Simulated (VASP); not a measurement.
# Na2S: vacancies and antisites compared, part 12 of 14

Aim: formation energies of the vacancies and antisites of Na2S, in the two limits of its composition. The start is a cell from a database of measured crystal structures.

VASP 6.6.1, plane waves and PAW; the level of theory is named at each step.

So far, formation energy of the neutral defect (eV): step 9 (this defect's formation energies, 35 atoms, defect vacancy …) 2.89; step 16 (Na24S11, element S, defect S vacancy) 4.07.

The database entry behind the starting cell differs from later determinations by our own check (about 0.15 % long), so it need not match the best structure at ambient conditions.

### Step 19. Relaxing the defect, 36 atoms, spin collinear, charge 2

Level of this step: PBE, spin-polarised, with small moments to start from; plane waves and PAW (Na, S) (VASP).

This cell carries charge +2, set by NELECT and balanced by a uniform background.

File INCAR:

```
SYSTEM = Na25S11
PREC = Normal
ENCUT = 300
EDIFF = 1E-05
NELM = 120
ISMEAR = 0
SIGMA = 0.05
LREAL = Auto
ALGO = Fast
GGA = PE
NELECT = 89
ISPIN = 2
MAGMOM = 0.6 0 0 0 0 0 0 0 0 0.6 0 0 0.6 0 0 0 0.6 0 0 0 0 0 0 0 0 0 0 0 0 0 0 0 0 0 0 0
LORBIT = 11
LWAVE = True
LCHARG = .FALSE.
NCORE = 8
IBRION = 2
NSW = 50
ISIF = 2
EDIFFG = -0.03
POTIM = 0.4
MAXMIX = 40
ISYM = 0
```

File POSCAR:

```
Na25S11
1.0
    0.0000000000      6.5470000000      6.5470000000
    6.5470000000      0.0000000000      6.5470000000
    9.8205000000      9.8205000000      0.0000000000
Na S
25 11
Direct
    0.0018477300      0.9996664200      0.0012780900
    0.3750000000      0.3750000000      0.2500000000
    0.3750000000      0.3750000000      0.5833333300
    0.3750000000      0.3750000000      0.9166666700
    0.3750000000      0.8750000000      0.2500000000
    0.3750000000      0.8750000000      0.5833333300
    0.3774021100      0.8703001600      0.9173003300
    0.8750000000      0.3750000000      0.2500000000
    0.8750000000      0.3750000000      0.5833333300
    0.8732507300      0.3722486400      0.9186661800
    0.8769250200      0.8709362100      0.2493263500
    0.8750000000      0.8750000000      0.5833333300
    0.8765413100      0.8720953400      0.9193802200
    0.1291618400      0.1219995100      0.0828567500
    0.1250000000      0.1250000000      0.4166666700
    0.1260069600      0.1275457600      0.7479667600
    0.1180816100      0.6264418500      0.0829636200
    0.1250000000      0.6250000000      0.4166666700
    0.1250000000      0.6250000000      0.7500000000
    0.6233628000      0.1262026800      0.0852083200
    0.6250000000      0.1250000000      0.4166666700
    0.6250000000      0.1250000000      0.7500000000
    0.6250000000      0.6250000000      0.0833333300
    0.6250000000      0.6250000000      0.4166666700
    0.6250000000      0.6250000000      0.7500000000
    0.0000000000      0.0000000000      0.3333333300
    0.0000000000      0.0000000000      0.6666666700
    0.0000000000      0.5000000000      0.0000000000
    0.0000000000      0.5000000000      0.3333333300
    0.0000000000      0.5000000000      0.6666666700
    0.5000000000      0.0000000000      0.0000000000
    0.5000000000      0.0000000000      0.3333333300
    0.5000000000      0.0000000000      0.6666666700
    0.5000000000      0.5000000000      0.0000000000
    0.5000000000      0.5000000000      0.3333333300
    0.5000000000      0.5000000000      0.6666666700
```

File KPOINTS:

```
Automatic mesh
0
Gamma
2 2 1
0 0 0
```

The projector-augmented-wave data sets are Na and S (PBE family, release 64).

Launch:

```bash
> mpirun -np 8 vasp_std
```

Output:

```text
[... set-up lines as in an earlier step ...]
 entering main loop
       N       E                     dE             d eps       ncg     rms          rms(c)
DAV:   1     0.359197644454E+03    0.35920E+03   -0.20568E+04  1032   0.657E+02
DAV:   2    -0.530272908792E+02   -0.41222E+03   -0.39586E+03  1376   0.158E+02
DAV:   3    -0.122085392608E+03   -0.69058E+02   -0.68428E+02  1248   0.659E+01
DAV:   4    -0.125171520333E+03   -0.30861E+01   -0.30792E+01  1248   0.179E+01
DAV:   5    -0.125292260381E+03   -0.12074E+00   -0.12068E+00  1288   0.329E+00BRMIX: very serious problems
 the old and the new charge density differ
 old charge density:    91.00000 new   88.99999
    0.128E+01
RMM:   6    -0.115574811105E+03    0.97174E+01   -0.16842E+01  1024   0.846E+00    0.860E+00
RMM:   7    -0.114698490513E+03    0.87632E+00   -0.12321E+01  1024   0.681E+00    0.695E+00
RMM:   8    -0.114957487552E+03   -0.25900E+00   -0.26869E+00  1024   0.395E+00    0.260E+00
RMM:   9    -0.114683485223E+03    0.27400E+00   -0.28162E-01  1024   0.182E+00    0.248E+00
[...]
2 F= -.11515101E+03 E0= -.11514439E+03  d E =-.516266E+00  mag=     0.8393
   3 F= -.11624611E+03 E0= -.11624228E+03  d E =-.161136E+01  mag=     0.4994
   4 F= -.11639690E+03 E0= -.11639289E+03  d E =-.176216E+01  mag=     0.4968
   5 F= -.11665223E+03 E0= -.11664817E+03  d E =-.201749E+01  mag=     0.4982
   6 F= -.11685114E+03 E0= -.11684705E+03  d E =-.198906E+00  mag=     0.4996
   7 F= -.11695381E+03 E0= -.11694964E+03  d E =-.301576E+00  mag=     0.5005
   8 F= -.11700017E+03 E0= -.11699603E+03  d E =-.347939E+00  mag=     0.5010
   9 F= -.11703394E+03 E0= -.11702975E+03  d E =-.337689E-01  mag=     0.4992
  10 F= -.11704917E+03 E0= -.11704489E+03  d E =-.489967E-01  mag=     0.5004
  11 F= -.11704981E+03 E0= -.11704555E+03  d E =-.496391E-01  mag=     0.5001
  12 F= -.11706493E+03 E0= -.11706066E+03  d E =-.151210E-01  mag=     0.5016
  13 F= -.11706644E+03 E0= -.11706217E+03  d E =-.166273E-01  mag=     0.5004
  14 F= -.11706645E+03 E0= -.11706218E+03  d E =-.166414E-01  mag=     0.4999
  15 F= -.11706811E+03 E0= -.11706384E+03  d E =-.165919E-02  mag=     0.4995
 trial-energy change:   -0.001659  1 .order   -0.001655   -0.002514   -0.000797
 step:   6.2826(harm=  6.2826)  dis= 0.00670  next Energy=  -117.068292 (dE=-0.184E-02)
 reached required accuracy - stopping structural energy minimisation
 writing wavefunctions
```

Elapsed: 3.5 min, on 8 MPI ranks of AMD EPYC 7R43, shared host; peak memory 0.99 GiB; 27 min of CPU time.

OUTCAR, selected parts (step 19):

```text
  Total       -4.3946443     -4.3999773     -4.7085007      0.2114463     -0.0402734     -0.0334435
  in kB       -8.3634610     -8.3736103     -8.9607621      0.4024041     -0.0766445     -0.0636464
  external PRESSURE =      -8.5659445 kB  Pullay stress =       0.0000000 kB

 POSITION                                       TOTAL-FORCE (eV/Angst)
 -----------------------------------------------------------------------------------
      9.82556      9.83760      0.02551         0.000034      0.001501      0.000653
      5.00548      5.00435      4.89996         0.004308      0.007788     -0.009941
      8.20292      8.20516      4.95335         0.004948      0.004196     -0.003159
     11.34971     11.35337      5.01082         0.007199      0.007065     -0.000811
      8.19548      5.01253      8.08058         0.006386     -0.000316     -0.013253
     11.39446      8.18120      8.17913        -0.005386     -0.003652      0.003299
     14.44365     11.71701      8.46899        -0.000741      0.010599     -0.010824
      5.00565      8.19768      8.07628         0.005780      0.006002     -0.008368
      8.17869     11.39480      8.17924        -0.000922     -0.002999      0.003231
     11.71142     14.44499      8.46279         0.010470      0.002889     -0.008665
      8.47678      8.47900     11.16037        -0.000975     -0.000440      0.003993
     11.45259     11.45343     11.46757        -0.000504      0.000680     -0.005930
     14.45234     14.45909     11.20981         0.007137      0.004548     -0.003739
      1.92237      1.92864      1.89121        -0.005794     -0.005033      0.005010
[...]
-----------------------------------------------------------------------------------
    total drift:                                0.009897     -0.001287      0.020999

  FREE ENERGIE OF THE ION-ELECTRON SYSTEM (eV)
  ---------------------------------------------------
  free  energy   TOTEN  =      -117.0681114326 eV

  energy  without entropy=     -117.0595663619  energy(sigma->0) =     -117.06383890

 magnetization (x)
# of ion       s       p       d       tot
------------------------------------------
    1        0.059   0.001   0.000   0.060
    2       -0.000  -0.000   0.000  -0.000
    3       -0.000  -0.000   0.000  -0.000
    4       -0.000  -0.000   0.000  -0.000
    5       -0.000  -0.000   0.000  -0.000
    6        0.000   0.000   0.000   0.000
    7        0.000   0.001   0.000   0.001
    8       -0.000  -0.000   0.000  -0.000
    9        0.000   0.000   0.000   0.000
   10        0.000   0.001   0.000   0.001
   11        0.000   0.001   0.000   0.001
   12        0.000   0.000   0.000   0.000
   13        0.000   0.001   0.000   0.002
[...]
--------------------------------------------------
tot          0.064   0.067   0.000   0.131

[... 3 parts as in an earlier step ...]

[... 1 further part left out ...]
[key lines of the parts left out:]
E-fermi :   1.6311
```

Spin moment in the PAW sphere by element, in μB:

```csv
element,atoms,mean,spread (r.m.s.),least,largest
Na,25,0.0028,0.0117,0.0000,0.0600
S,11,0.0055,0.0046,0.0000,0.0160
```

The atoms nearest the centre:

```csv
atom,distance (Å),spin moment in the PAW sphere (μB)
Na1,0.03,0.0600
Na13,3.30,0.0020
Na20,3.30,0.0010
Na17,3.31,0.0010
Na10,3.31,0.0010
Na14,3.32,0.0010
Na7,3.32,0.0010
Na16,3.35,0.0010
Na11,3.35,0.0010
S28,4.62,0.0100
S34,4.63,0.0160
S31,4.63,0.0100
S30,4.64,0.0050
S33,4.64,0.0050
```

The run ended after 15 ionic steps, 2.433 eV below its first step, once the forces on the free atoms met EDIFFG = -0.03.

The 8 first neighbours (Na) lie 2.83 Å from the site in the perfect crystal and 3.32 Å on average from the atom on it after the relaxation (+17.0 %).

Levels at the Fermi energy are partly filled: the carrier is shared among close levels or spread over a band.

### Step 20. Partial density of one level, 36 atoms, charge 2, defect Na on the S site

File INCAR:

```
SYSTEM = Na25S11
PREC = Normal
ENCUT = 300
EDIFF = 1E-05
NELM = 120
ISMEAR = 0
SIGMA = 0.05
LREAL = Auto
ALGO = Fast
GGA = PE
NELECT = 89
ISPIN = 2
MAGMOM = 0.6 0 0 0 0 0 0 0 0 0.6 0 0 0.6 0 0 0 0.6 0 0 0 0 0 0 0 0 0 0 0 0 0 0 0 0 0 0 0
LWAVE = .FALSE.
LCHARG = .FALSE.
ISYM = 0
ISTART = 1
LPARD = .TRUE.
IBAND = 45
KPUSE = 1
LSEPB = .FALSE.
LSEPK = .FALSE.
NBANDS = 64
```

File POSCAR:

```
Na25S11
1.0
    0.0000000000      6.5470000000      6.5470000000
    6.5470000000      0.0000000000      6.5470000000
    9.8205000000      9.8205000000      0.0000000000
Na S
25 11
Direct
    0.0028679560      0.0010291597      0.9998295873
    0.3741276921      0.3743011169      0.2601632595
    0.3784620075      0.3781205771      0.5832053870
    0.3829600072      0.3824007561      0.9007824861
    0.3740369757      0.8602052461      0.2610571041
    0.3792474242      0.8700463593      0.5802422116
    0.4385480775      0.8550200129      0.9007522033
    0.8605702988      0.3730143791      0.2610380279
    0.8702724297      0.3790383143      0.5801255416
    0.8550761843      0.4375447689      0.9008514020
    0.8524963538      0.8521573322      0.2950675559
    0.8758523154      0.8757237983      0.5823759246
    0.8566183228      0.8555872778      0.9012585334
    0.1449119305      0.1439548069      0.0997808390
    0.1240841449      0.1237380898      0.4179437236
    0.1473716801      0.1472582952      0.7050036293
    0.1434816106      0.5624947396      0.0992233432
    0.1295442074      0.6201738878      0.4201619731
    0.1389411535      0.6258579380      0.7394711019
    0.5636963951      0.1433011749      0.0990616483
    0.6203437661      0.1292302388      0.4200930563
    0.6263446528      0.1387888614      0.7394723132
    0.6170994721      0.6166931277      0.0995124391
    0.6214738106      0.6210356456      0.4171524303
    0.6253592695      0.6253687320      0.7397460893
    0.9997416866      0.9992513997      0.3344020516
    0.0002357912      0.9999578622      0.6658828327
    0.9998839021      0.4991688905      0.0000749528
    0.0002797708      0.4984611619      0.3339290649
    0.9993378874      0.5009359125      0.6663183806
    0.5002892804      0.9992563019      0.0001784237
    0.4987675570      0.0002154233      0.3339687916
    0.5010791538      0.9992930479      0.6663254100
    0.4994709382      0.4996684103      0.0001597422
    0.4965739189      0.4961594286      0.3394241009
    0.5031320854      0.5029840946      0.6609110583
```

KPOINTS is that of step 19.

The WAVECAR or CHGCAR of an earlier step is read.

Launch:

```bash
> mpirun -np 8 vasp_std
```

Output:

```text
 found WAVECAR, reading the header
 POSCAR, INCAR and KPOINTS ok, starting setup
 FFT: planning ... GRIDC
 FFT: planning ... GRID_SOFT
 FFT: planning ... GRID
 reading WAVECAR
 the WAVECAR file was read successfully
Calculating partial charge density.
NBMOD not found, set to   1
Use   1 KPOINTS:           1

[... 5 parts as in an earlier step ...]
```

The job ended after 7 s (8 MPI ranks).

From OUTCAR (step 20):

```text
[... 2 parts as in an earlier step ...]
```

### Step 21. Energies of this defect, 36 atoms, defect substitution, element S

This step: point defect, PBE; plane waves and PAW (VASP 6.6.1).

Derived from the runs above.

Levels and occupations at the first k-point; a full level shows 1, which is two electrons in a run without spin and one in a spin channel. Single-particle levels, in eV, zero at the valence-band top of the host:

```csv
,conduction bottom,valence top
q = 0,2.46,0.00
q = +2,2.46,0.00
```

```csv
,spin,occupation,energy (eV)
q = 0,up,1,0.90
q = 0,down,1,1.15
q = +2,up,1,0.53
q = +2,down,1,0.87
```

The formation energy is the energy of the relaxed defect cell less that of the perfect cell, with each removed atom booked to its reference and each added atom taken from it. For charge q, q times the Fermi level (the perfect cell's valence-band top plus E_F) and an image-charge term are added.

References, in eV an atom: Na -1.311 (crystal Im-3m) and S -4.111 (S8 molecule). They were run at the supercell's cutoff and functional, without U, and count both elements from their own phases.

By charge state:

```csv
charge,"formation energy, Fermi level at the valence-band top (eV)",of which image charge (eV),shift of the far core potentials (eV),moment (μB),largest move from the displaced start (Å)
0,5.611,0.000,-0.077,0.95,0.33
+2,2.202,0.886,0.085,0.50,0.52
```

The image-charge term is the point-charge Madelung energy over a dielectric constant of 6.86 (electrons and ions), scaled by 1 − (1 − 1/ε)/3. The potential shift aligns the single-particle levels and is not added to the energies; levels within 0.4 eV of an edge, or in cells whose shift exceeds 0.2 eV, are left out, since at this cell size they may be band states; some may be the defect's own.

Levels between neighbouring charges run, above the valence-band top: (+2/0) at 1.70 eV. The gap of the perfect cell on its mesh is 2.46 eV; a level outside it means that one of its two charges is never the lower one for a Fermi level in the gap. Charges between those run are missing, so a level across them need not be a real transition.

(Continued in part 13 of 14.)

[Lines on the potential files, build, host, timing and source positions are cut from VASP's logs without a mark.]

[Logs are printed without paths, hosts, clocks, repeated set-up lines and the standing remarks that a program may print on its own settings, such as how far it seeks lower states.]

[Hosts, paths, dates, database ids (printed as entryN), source tags and the programs' standing remarks are cut or masked in the printed files.]

[In band tables of VASP the shares of atoms and orbitals are scaled to a sum of 1 inside the atoms' spheres.]

[Runs that stopped without an error message from VASP are left out.]
